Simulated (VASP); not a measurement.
# P2W (P1) in VASP: further runs, part 2 of 2

VASP 6.6.1. Earlier steps stand in the parts before.

## (4) Single point, PBEsol

Contents of INCAR:

```
SYSTEM = P2W
  ALGO = Normal
  EDIFF = 1E-6
  ENCUT = 520
  GGA = PS
  ISIF = 2
  ISMEAR = 0
  LASPH = .TRUE.
  LCHARG = .FALSE.
  LREAL = .FALSE.
  LWAVE = .FALSE.
  NBANDS = 60
  NELM = 100
  PREC = Accurate
  SIGMA = 0.05
```

Contents of KPOINTS:

```
k-points
0
G
  3 5 2
  0 0 0
```

Contents of POSCAR:

```
P2W
1.0
    8.4576647133     -3.1475966984      0.0029660317
    4.2288323566      1.5737983492      0.0014830159
   -3.6408338081      0.0000000000      6.4995970625
P W
8 4
Direct
    0.0777607779      0.0783941397      0.0174861762
    0.4307341666      0.8677181809      0.9773263678
    0.3014762859      0.5839094714      0.3948893816
    0.2024116950      0.3609149694      0.5924643268
    0.5780234173      0.1269092701      0.0222834361
    0.9156891161      0.8486271697      0.9643792452
    0.8077507656      0.5761186898      0.4013579253
    0.7077705793      0.3705692911      0.6014868510
    0.4215451139      0.8334079200      0.2874747017
    0.0874587831      0.1230329014      0.7040452032
    0.9195631731      0.8234148983      0.2936010326
    0.5583818852      0.1854621200      0.6999319703
```

Potentials or basis: VASP PAW PBE potentials, release 64 (P, W_sv).

The run is started by

```bash
$ cat potpaw_PBE.64/P/POTCAR potpaw_PBE.64/W_sv/POTCAR > POTCAR
$ mpirun -np 1 vasp_std > vasp.out
```

OUTCAR:

```text
SYSTEM = P2W
   EDIFF = 1E-6
   ENCUT = 520
   GGA = PS
   ISIF = 2
   ISMEAR = 0
   LASPH = .TRUE.
   LREAL = .FALSE.
   NELM = 100
   PREC = Accurate

 ion  position               nearest neighbor table
   1  0.078  0.078  0.017-   6 2.18   9 2.45  10 2.48  11 2.58   2 2.68   6 2.72
   2  0.431  0.868  0.977-   5 2.20   9 2.43  10 2.46  12 2.46   5 2.64   1 2.68
   3  0.301  0.584  0.395-   9 2.46  11 2.52  12 2.53   9 2.56  10 2.60   4 2.64   8 2.75   4 2.81

   4  0.202  0.361  0.592-  12 2.44  10 2.49  10 2.52   9 2.60  11 2.61   3 2.64   7 2.65   3 2.81
[... 7 lines left out ...]
   9  0.422  0.833  0.287-   2 2.43   1 2.45   5 2.46   3 2.46   7 2.51   3 2.56   4 2.60   8 2.70
                            12 2.92  11 3.14  11 3.16
  10  0.087  0.123  0.704-   2 2.46   6 2.48   1 2.48   8 2.48   4 2.49   4 2.52   3 2.60   7 2.61
                            11 2.92  12 2.96  12 3.34
  11  0.920  0.823  0.294-   5 2.43   7 2.48   6 2.49   7 2.50   3 2.52   1 2.58   8 2.59   4 2.61
                            10 2.92   9 3.14   9 3.16
  12  0.558  0.185  0.700-   4 2.44   5 2.45   2 2.46   6 2.47   8 2.49   3 2.53   8 2.61   7 2.68
                             9 2.92  10 2.96  10 3.34

[... 1215 lines left out ...]
------------------------ aborting loop because EDIFF is reached ----------------------------------------

  FORCE on cell =-STRESS in cart. coord.  units (eV):
  Direction    XX          YY          ZZ          XY          YZ          ZX
  --------------------------------------------------------------------------------------
  -------------------------------------------------------------------------------------
  Total        0.9991747      2.0701677     -0.0734750     -1.3453591     -0.8071206      0.2425435
  in kB        9.2501911     19.1652652     -0.6802191    -12.4551085     -7.4721870      2.2454267
  external PRESSURE =       9.2450791 kB  Pullay stress =       0.0000000 kB

 VOLUME and BASIS-vectors are now :
 -----------------------------------------------------------------------------
  energy-cutoff  :      520.00
  volume of cell :      173.06
      direct lattice vectors                 reciprocal lattice vectors
     8.457664713 -3.147596698  0.002966032     0.059106363 -0.158851355  0.033109198
     4.228832357  1.573798349  0.001483016     0.118212725  0.317702710  0.066218395
    -3.640833808  0.000000000  6.499597063    -0.000053945 -0.000000000  0.153825473

 POSITION                                       TOTAL-FORCE (eV/Angst)
 -----------------------------------------------------------------------------------
      0.92553     -0.12138      0.11400         0.735456      0.719577      0.398723
      3.75416      0.00984      6.35479        -0.088300      0.079193     -0.317565
      3.58131     -0.02997      2.56838         0.187105      0.266392     -0.185208
      1.08111     -0.06910      3.85192         0.392711      0.441390      0.007869
      5.34428     -1.61966      0.14674        -0.633650      0.415647     -0.092601
      7.82215     -1.54665      6.27205         0.203538     -0.573340      0.245481
      7.80672     -1.63578      2.61191        -0.383845      0.414646     -0.230813
      5.36325     -1.64458      3.91207         0.460682      0.681660     -0.217386
      6.04298     -0.01524      1.87096        -0.664848      0.032101      0.544761
     -1.30333     -0.08166      4.57645        -0.601056      0.293053      0.045666
     10.19049     -1.59852      1.91224         0.408465     -0.919835     -0.421342
      2.95856     -1.46568      4.55121        -0.016258     -1.850485      0.222415
 -----------------------------------------------------------------------------------
    total drift:                                0.000329      0.000484     -0.000003

  FREE ENERGIE OF THE ION-ELECTRON SYSTEM (eV)
  ---------------------------------------------------
  free  energy   TOTEN  =      -106.5203949009 eV

  energy  without entropy=     -106.5146057767  energy(sigma->0) =     -106.51750034
```

OSZICAR:

```text
N       E                     dE             d eps       ncg     rms          rms(c)
DAV:   1     0.992689311744E+03    0.99269E+03   -0.50712E+04  2000   0.164E+03
DAV:   2    -0.350261898690E+02   -0.10277E+04   -0.98763E+03  2096   0.468E+02
DAV:   3    -0.107756138594E+03   -0.72730E+02   -0.69998E+02  2388   0.115E+02
DAV:   4    -0.109928279176E+03   -0.21721E+01   -0.21323E+01  2360   0.189E+01
DAV:   5    -0.109980816712E+03   -0.52538E-01   -0.52282E-01  2408   0.294E+00    0.529E+01
DAV:   6    -0.107172648028E+03    0.28082E+01   -0.14944E+01  2376   0.167E+01    0.200E+01
DAV:   7    -0.106765444504E+03    0.40720E+00   -0.38091E+00  2296   0.766E+00    0.107E+01
DAV:   8    -0.106526206486E+03    0.23924E+00   -0.78477E-01  2296   0.476E+00    0.167E+00
DAV:   9    -0.106522765408E+03    0.34411E-02   -0.11259E-01  2440   0.186E+00    0.568E-01
DAV:  10    -0.106520827783E+03    0.19376E-02   -0.13762E-02  2360   0.862E-01    0.372E-01
DAV:  11    -0.106520430665E+03    0.39712E-03   -0.31515E-03  2280   0.310E-01    0.150E-01
DAV:  12    -0.106520396945E+03    0.33721E-04   -0.37479E-04  2360   0.115E-01    0.498E-02
DAV:  13    -0.106520394899E+03    0.20460E-05   -0.71209E-05  2472   0.727E-02    0.332E-02
DAV:  14    -0.106520394240E+03    0.65873E-06   -0.18138E-05  2432   0.373E-02    0.191E-02
DAV:  15    -0.106520394901E+03   -0.66108E-06   -0.38291E-06  1904   0.155E-02
   1 F= -.10652039E+03 E0= -.10651750E+03  d E =-.578912E-02
```

Wall time 7.6 min (1 thread of Intel Xeon 8259CL, shared host); peak memory 0.42 GiB.

Results:

| Item | Value |
| --- | --- |
| Free energy | -106.5204 eV |
| Pressure | 0.9 GPa |
| Largest force | 1.864 eV/Å |
| Band gap on the k mesh | zero (bands 48 and 49 overlap by 0.41 eV) |

Forces in eV/Å, atoms in the order of the input:
```
P    0.735  0.720  0.399
P   -0.088  0.079 -0.318
P    0.187  0.266 -0.185
P    0.393  0.441  0.008
P   -0.634  0.416 -0.093
P    0.204 -0.573  0.245
P   -0.384  0.415 -0.231
P    0.461  0.682 -0.217
W   -0.665  0.032  0.545
W   -0.601  0.293  0.046
W    0.408 -0.920 -0.421
W   -0.016 -1.850  0.222
```

Caveat: the k points lie up to 0.43 Å⁻¹ apart; the atoms stand as in a frame of molecular dynamics; the PAW data sets were made with another functional, which shifts forces and pressure a little; spin-orbit coupling is left out, which moves the levels of the heavy elements.

## (5) The runs side by side

| cell | gap on the mesh (eV) | pressure (GPa) | largest force (eV/Å) |
| --- | --- | --- | --- |
| as given, atomic positions A | none | 0.7 | 1.47 |
| as given, atomic positions B | none | 1.7 | 1.76 |
| as given, atomic positions C | none | 0.9 | 1.86 |

Alike in all rows: task single point; level PBEsol; potentials or basis VASP PAW PBE potentials, release 64 (P, W_sv); no spin polarisation; k mesh 3 × 5 × 2; cutoff (eV) 520; smearing gaussian 0.05 eV.

Caveats: all runs use coarse meshes; the atoms stand as in a frame of molecular dynamics; the PAW data sets were made with another functional, which shifts forces and pressure a little; spin-orbit coupling is left out, which moves the levels of the heavy elements.

Total energies depend on the potentials used, so only differences within one code and one set of settings carry meaning.
